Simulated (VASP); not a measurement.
# In8BAs8Cl3 in VASP: further runs

Runs on In8BAs8Cl3. Level: PBE. Tasks: single point.

Program: VASP 6.6.1. These are calculated values, not measurements. Logs are shortened: lines on timing, memory, paths and dates and some standing lists are left out, and cuts for length are marked.

## Step 1: The cell of the first run

The cell holds a slab with vacuum, 20 atoms: a = 8.637 Å, b = 6.107 Å, c = 19.478 Å, α = 90.00°, β = 90.00°, γ = 90.00°.

## Step 2: Single point, PBE

INCAR

```
ALGO = Normal
EDIFF = 1E-7
ENCUT = 520
GGA = PE
ISIF = 2
ISMEAR = -1
LASPH = True
LCHARG = False
LREAL = Auto
LWAVE = False
NBANDS = 100
NELM = 100
PREC = Accurate
SIGMA = 0.1
```

KPOINTS

```
k-points
0
Gamma
  1 2 1
```

POSCAR

```
In8BAs8Cl3
1.0
    8.6367770000      0.0000000000      0.0000000000
    0.0000000000      6.1071230000      0.0000000000
    0.0000000000      0.0000000000     19.4775820000
In As B Cl
8 8 1 3
Direct
   -0.0011746590      0.8012674656      0.1706193559
    0.2500000000      0.2500000000      0.0513411000
    0.7500000000      0.2500000000      0.0513411000
    0.4986370097      0.8023340233      0.1707881207
    0.4996236630      0.7446989562      0.3718836083
    0.7491975212      0.3163023027      0.2790855702
    0.2486655182      0.3187032782      0.2799848157
   -0.0009947962      0.7448357613      0.3715018239
    0.0000000000      0.0000000000      0.0513411000
    0.7486919649      0.5414105685      0.1582678156
    0.2490652884      0.5410229603      0.1584851664
    0.5000000000      0.0000000000      0.0513411000
    0.4985606672      0.0588888411      0.2815051974
    0.2490628585      0.5178073112      0.4021669916
    0.7495099045      0.5154904651      0.4007194232
   -0.0007840223      0.0582626503      0.2810752913
    0.6557618190      0.6130028302      0.6040384950
    0.4942002251      0.7554246423      0.5732932787
    0.6372277731      0.3396940847      0.6289458091
    0.8337030445      0.7470944333      0.6107320486
```

Potentials or basis: VASP PAW PBE potentials, release 64 (In_d, As, B, Cl).

Launch:

```
> cat potpaw_PBE.64/In_d/POTCAR potpaw_PBE.64/As/POTCAR potpaw_PBE.64/B/POTCAR potpaw_PBE.64/Cl/POTCAR > POTCAR
> mpirun -np 1 vasp_std > vasp.out
```

OUTCAR:

```text
EDIFF = 1E-7
   ENCUT = 520
   GGA = PE
   ISIF = 2
   ISMEAR = -1
   LASPH = True
   LREAL = Auto
   NELM = 100
   PREC = Accurate

 ion  position               nearest neighbor table
   1  0.999  0.801  0.171-   9 2.62  16 2.66  10 2.69  11 2.69   8 3.93
   2  0.250  0.250  0.051-   9 2.64  12 2.64  11 2.74
   3  0.750  0.250  0.051-   9 2.64  12 2.64  10 2.74
   4  0.499  0.802  0.171-  12 2.62  13 2.67  11 2.69  10 2.69   5 3.93
   5  0.500  0.745  0.372-  13 2.60  15 2.63  14 2.64   7 3.83   6 3.84   4 3.93
   6  0.749  0.316  0.279-  15 2.66  16 2.67  13 2.68  10 2.73   8 3.84   5 3.84
   7  0.249  0.319  0.280-  14 2.67  16 2.68  13 2.68  11 2.73   8 3.82   5 3.83
   8  0.999  0.745  0.372-  16 2.60  15 2.63  14 2.64   7 3.82   6 3.84   1 3.93
   9  0.000  0.000  0.051-   1 2.62   2 2.64   3 2.64
  10  0.749  0.541  0.158-   1 2.69   4 2.69   6 2.73   3 2.74
  11  0.249  0.541  0.158-   4 2.69   1 2.69   7 2.73   2 2.74
  12  0.500  0.000  0.051-   4 2.62   3 2.64   2 2.64
  13  0.499  0.059  0.282-   5 2.60   4 2.67   6 2.68   7 2.68
  14  0.249  0.518  0.402-   8 2.64   5 2.64   7 2.67
  15  0.750  0.515  0.401-   8 2.63   5 2.63   6 2.66
  16  0.999  0.058  0.281-   8 2.60   1 2.66   6 2.67   7 2.68
  17  0.656  0.613  0.604-  19 1.75  20 1.75  18 1.75
  18  0.494  0.755  0.573-  17 1.75
  19  0.637  0.340  0.629-  17 1.75
  20  0.834  0.747  0.611-  17 1.75

  LATTYP: Found a simple orthorhombic cell.
 ALAT       =     6.1071230000
 B/A-ratio  =     1.4142136977
 C/A-ratio  =     3.1893220425

  Lattice vectors:

 A1 = (   0.0000000000,  -6.1071230000,   0.0000000000)
 A2 = (   8.6367770000,   0.0000000000,   0.0000000000)
 A3 = (   0.0000000000,   0.0000000000,  19.4775820000)

Analysis of symmetry for initial positions (statically):
=====================================================================
 Subroutine PRICEL returns:
 Original cell was already a primitive cell.

 Routine SETGRP: Setting up the symmetry group for a
 simple orthorhombic supercell.

 Subroutine GETGRP returns: Found  1 space group operations
 (whereof  1 operations were pure point group operations)
 out of a pool of  8 trial point group operations.

The static configuration has the point symmetry C_1 .

Analysis of symmetry for dynamics (positions and initial velocities):
=====================================================================
 Subroutine PRICEL returns:
 Original cell was already a primitive cell.

 Routine SETGRP: Setting up the symmetry group for a
 simple orthorhombic supercell.

 Subroutine GETGRP returns: Found  1 space group operations
 (whereof  1 operations were pure point group operations)
 out of a pool of  8 trial point group operations.

The dynamic configuration has the point symmetry C_1 .

 Subroutine INISYM returns: Found  1 space group operations
 (whereof  1 operations are pure point group operations),
 and found     1 'primitive' translations

----------------------------------------------------------------------------------------

                                     Primitive cell

  volume of cell :    1027.3618

  direct lattice vectors                    reciprocal lattice vectors
     8.636777000  0.000000000  0.000000000     0.115783932  0.000000000  0.000000000
     0.000000000  6.107123000  0.000000000     0.000000000  0.163743222  0.000000000
     0.000000000  0.000000000 19.477582000     0.000000000  0.000000000  0.051341075

  length of vectors
     8.636777000  6.107123000 19.477582000     0.115783932  0.163743222  0.051341075

  position of ions in fractional coordinates (direct lattice)
     0.998825341  0.801267466  0.170619356
     0.250000000  0.250000000  0.051341100
     0.750000000  0.250000000  0.051341100
     0.498637010  0.802334023  0.170788121
     0.499623663  0.744698956  0.371883608
     0.749197521  0.316302303  0.279085570
[... 12 lines left out ...]
     0.637227773  0.339694085  0.628945809
     0.833703044  0.747094433  0.610732049

  ion indices of the primitive-cell ions
   primitive index   ion index
                 1           1
                 2           2
                 3           3
                 4           4
                 5           5
                 6           6
[... 12 lines left out ...]
                19          19
                20          20

----------------------------------------------------------------------------------------

 KPOINTS: k-points

Automatic generation of k-mesh.
 Grid dimensions read from file:
 generate k-points for:    1    2    1

 Generating k-lattice:

  Cartesian coordinates                     Fractional coordinates (reciprocal lattice)
     0.115783932  0.000000000  0.000000000     1.000000000  0.000000000  0.000000000
     0.000000000  0.081871611  0.000000000     0.000000000  0.500000000  0.000000000
     0.000000000  0.000000000  0.051341075     0.000000000  0.000000000  1.000000000

  Length of vectors
     0.115783932  0.081871611  0.051341075

  Shift w.r.t. Gamma in fractional coordinates (k-lattice)
     0.000000000  0.000000000  0.000000000

 Subroutine IBZKPT returns following result:
 ===========================================

 Found      2 irreducible k-points:

 Following reciprocal coordinates:
            Coordinates               Weight
  0.000000  0.000000  0.000000      1.000000
  0.000000  0.500000  0.000000      1.000000
   k-points           NKPTS =      2   k-points in BZ     NKDIM =      2   number of bands    NBANDS=    100
   number of dos      NEDOS =    301   number of ions     NIONS =     20
   total plane-waves  NPLWV = 460800
   dimension x,y,z NGX =    64 NGY =   48 NGZ =  150
   dimension x,y,z NGXF=   128 NGYF=   96 NGZF=  300
   ions per type =               8   8   1   3
   NGX,Y,Z   is equivalent  to a cutoff of  12.32, 13.07, 12.80 a.u.
   NGXF,Y,Z  is equivalent  to a cutoff of  24.64, 26.13, 25.61 a.u.
 SYSTEM =  unknown system
   PREC   = accura    normal or accurate (medium, high low for compatibility)
   ISTART =      0    job   : 0-new  1-cont  2-samecut
   ICHARG =      2    charge: 1-file 2-atom 10-const
   ISPIN  =      1    spin polarized calculation?
   LNONCOLLINEAR =      F non collinear calculations
   LSORBIT =      F    spin-orbit coupling
   LASPH  =      T    aspherical Exc in radial PAW
   ENCUT  =  520.0 eV  38.22 Ry    6.18 a.u.  16.06 11.36 36.22*2*pi/ulx,y,z
   NELM   =    100;   NELMIN=  2; NELMDL= -5     # of ELM steps
   EDIFF  = 0.1E-06   stopping-criterion for ELM
   LREAL  =      T    real-space projection
   EDIFFG = 0.1E-05   stopping-criterion for IOM
   NSW    =      0    number of steps for IOM
   IBRION =     -1    ionic relax: 0-MD 1-quasi-New 2-CG
   NFREE  =      0    steps in history (QN), initial steepest desc. (CG)
   ISIF   =      2    stress and relaxation
   ISYM   =      2    0-nonsym 1-usesym 2-fastsym
   POTIM  = 0.5000    time-step for ionic-motion
   TEBEG  =    0.0;   TEEND  =   0.0 temperature during run
   PSTRESS=    0.0 pullay stress
   NELECT =     168.0000    total number of electrons
   NUPDOWN=      -1.0000    fix difference up-down
   EMIN   =  10.00;   EMAX   =-10.00  energy-range for DOS
   EFERMI =   0.00;   METHOD = LEGACY
   ISMEAR =    -1;   SIGMA  =   0.10  broadening in eV -4-tet -1-fermi 0-gaus
   EFERMI_NEDOS =   21; number of points for ismear=-14 and -15
   IALGO  =     38    algorithm
   IMIX   =      4    mixing-type and parameters
     AMIX     =   0.40;   BMIX     =  1.00
     AMIX_MAG =   1.60;   BMIX_MAG =  1.00
  volume/ion in A,a.u.               =      51.37       346.65
  Fermi-wavevector in a.u.,A,eV,Ry     =   0.895234  1.691748 10.904317  0.801445
  Thomas-Fermi vector in A             =   2.017541
   LORBIT       =      0    0 simple, 1 ext, 2 COOP (PROOUT), +10 PAW based schemes
   GGA     = PE    functional components
[... 5 lines left out ...]
 non-spin polarized calculation
  energy-cutoff  :      520.00
  volume of cell :     1027.36
 maximum number of plane-waves:     27686
   NGX = 33   NGY = 23   NGZ = 73

 number of electron     168.0000005 magnetization

 Free energy of the ion-electron system (eV)
  ---------------------------------------------------
  ext. energy  EPLUGINS =         0.00000000
  ---------------------------------------------------
  free energy    TOTEN  =       -71.50732197 eV

  energy without entropy =      -71.40302111  energy(sigma->0) =      -71.45517154

 E-fermi :   0.2347     XC(G=0):  -5.5950

 val. band max:        0.0709458131   @ k =   0.0000   0.0000   0.0000
 cond. band min:       0.4330976858   @ k =   0.0000   0.0000   0.0000
 fundamental gap:      0.3621518727
 Fermi energy:         0.2347351058

 k-point     1 :       0.0000    0.0000    0.0000
  band No.  band energies     occupation
      1     -17.9366      2.00000
      2     -16.7449      2.00000
      3     -16.7034      2.00000
      4     -14.5661      2.00000
      5     -14.5637      2.00000
      6     -14.5046      2.00000
[... 88 lines left out ...]
     95       2.5807      0.00000
     96       2.5870      0.00000

 k-point     2 :       0.0000    0.5000    0.0000
  band No.  band energies     occupation
      1     -17.9113      2.00000
      2     -16.7490      2.00000
      3     -16.7390      2.00000
      4     -14.5770      2.00000
      5     -14.5509      2.00000
      6     -14.5047      2.00000
[... 88 lines left out ...]
     95       2.9038      0.00000
     96       3.2241      0.00000
 [bands above 96 left out]

------------------------ aborting loop because EDIFF is reached ----------------------------------------

  FORCE on cell =-STRESS in cart. coord.  units (eV):
  Direction    XX          YY          ZZ          XY          YZ          ZX
  --------------------------------------------------------------------------------------
  -------------------------------------------------------------------------------------
  Total       11.9073758     -1.3060403      0.1159298     -0.0449357      0.1646982      0.0363698
  in kB       18.5696290     -2.0367783      0.1807933     -0.0700775      0.2568479      0.0567189
  external PRESSURE =       5.5712147 kB  Pullay stress =       0.0000000 kB

 VOLUME and BASIS-vectors are now :
 -----------------------------------------------------------------------------
  energy-cutoff  :      520.00
  volume of cell :     1027.36
      direct lattice vectors                 reciprocal lattice vectors
     8.636777000  0.000000000  0.000000000     0.115783932  0.000000000  0.000000000
     0.000000000  6.107123000  0.000000000     0.000000000  0.163743222  0.000000000
     0.000000000  0.000000000 19.477582000     0.000000000  0.000000000  0.051341075

 POSITION                                       TOTAL-FORCE (eV/Angst)
 -----------------------------------------------------------------------------------
      8.62663      4.89344      3.32325         0.014433     -0.021664     -0.041876
      2.15919      1.52678      1.00000         0.000252     -0.173844      0.968764
      6.47758      1.52678      1.00000         0.001614     -0.174850      0.964019
      4.30662      4.89995      3.32654        -0.000034     -0.019096     -0.029113
      4.31514      4.54797      7.24339        -0.016736      0.040459     -0.014892
      6.47065      1.93170      5.43591        -0.006398     -0.005358     -0.038821
[... 12 lines left out ...]
      5.50359      2.07455     12.25034         0.027042      0.117957     -0.020135
      7.20051      4.56260     11.89558        -0.039533     -0.058718      0.015038
 -----------------------------------------------------------------------------------
    total drift:                               -0.011674      0.013466     -0.071410

  FREE ENERGIE OF THE ION-ELECTRON SYSTEM (eV)
  ---------------------------------------------------
  free  energy   TOTEN  =       -71.5073219719 eV

  energy  without entropy=      -71.4030211100  energy(sigma->0) =      -71.45517154
```

Wall time 18 min (1 thread of Intel Xeon 8259CL, shared host); peak memory 0.92 GiB.

What came out:

```
Free energy            : -71.5073 eV
Largest force          : 0.984 eV/Å
Band gap on the k mesh : 0.36 eV
```

Forces in eV/Å, atoms in the order of the input:
```
In   0.014 -0.022 -0.042
In   0.000 -0.174  0.969
In   0.002 -0.175  0.964
In   0.000 -0.019 -0.029
In  -0.017  0.040 -0.015
In  -0.006 -0.005 -0.039
In   0.003 -0.019 -0.028
In   0.016  0.018 -0.004
As  -0.004  0.180 -0.964
As  -0.003 -0.005 -0.001
As  -0.001 -0.004  0.005
As  -0.003  0.175 -0.961
As   0.001  0.008  0.016
As  -0.012 -0.007  0.030
As   0.008 -0.012  0.053
As   0.002  0.020  0.025
B    0.004 -0.031  0.004
Cl   0.009 -0.028  0.021
Cl   0.027  0.118 -0.020
Cl  -0.040 -0.059  0.015
```

Levels at points of the mesh, in eV from the valence-band top:
| k point | band 80 | band 81 | band 82 | band 83 | band 84 | band 85 | band 86 | band 87 | band 88 | band 89 |
| --- | --- | --- | --- | --- | --- | --- | --- | --- | --- | --- |
| (0.00, 0.00, 0.00) | -0.98 | -0.68 | -0.60 | -0.47 | 0.00 | 0.36 | 0.77 | 1.16 | 1.36 | 1.72 |
| (0.00, 0.50, 0.00) | -0.90 | -0.88 | -0.81 | -0.76 | -0.62 | 0.48 | 0.75 | 1.19 | 1.21 | 1.54 |

Caveat: the k points lie up to 0.73 Å⁻¹ apart; there is no dipole correction, which matters where the two faces differ; semilocal functionals underestimate gaps, and a narrow one can read as zero; spin-orbit coupling is left out, which moves the levels of the heavy elements.

(Continued in part 2 of 2.)
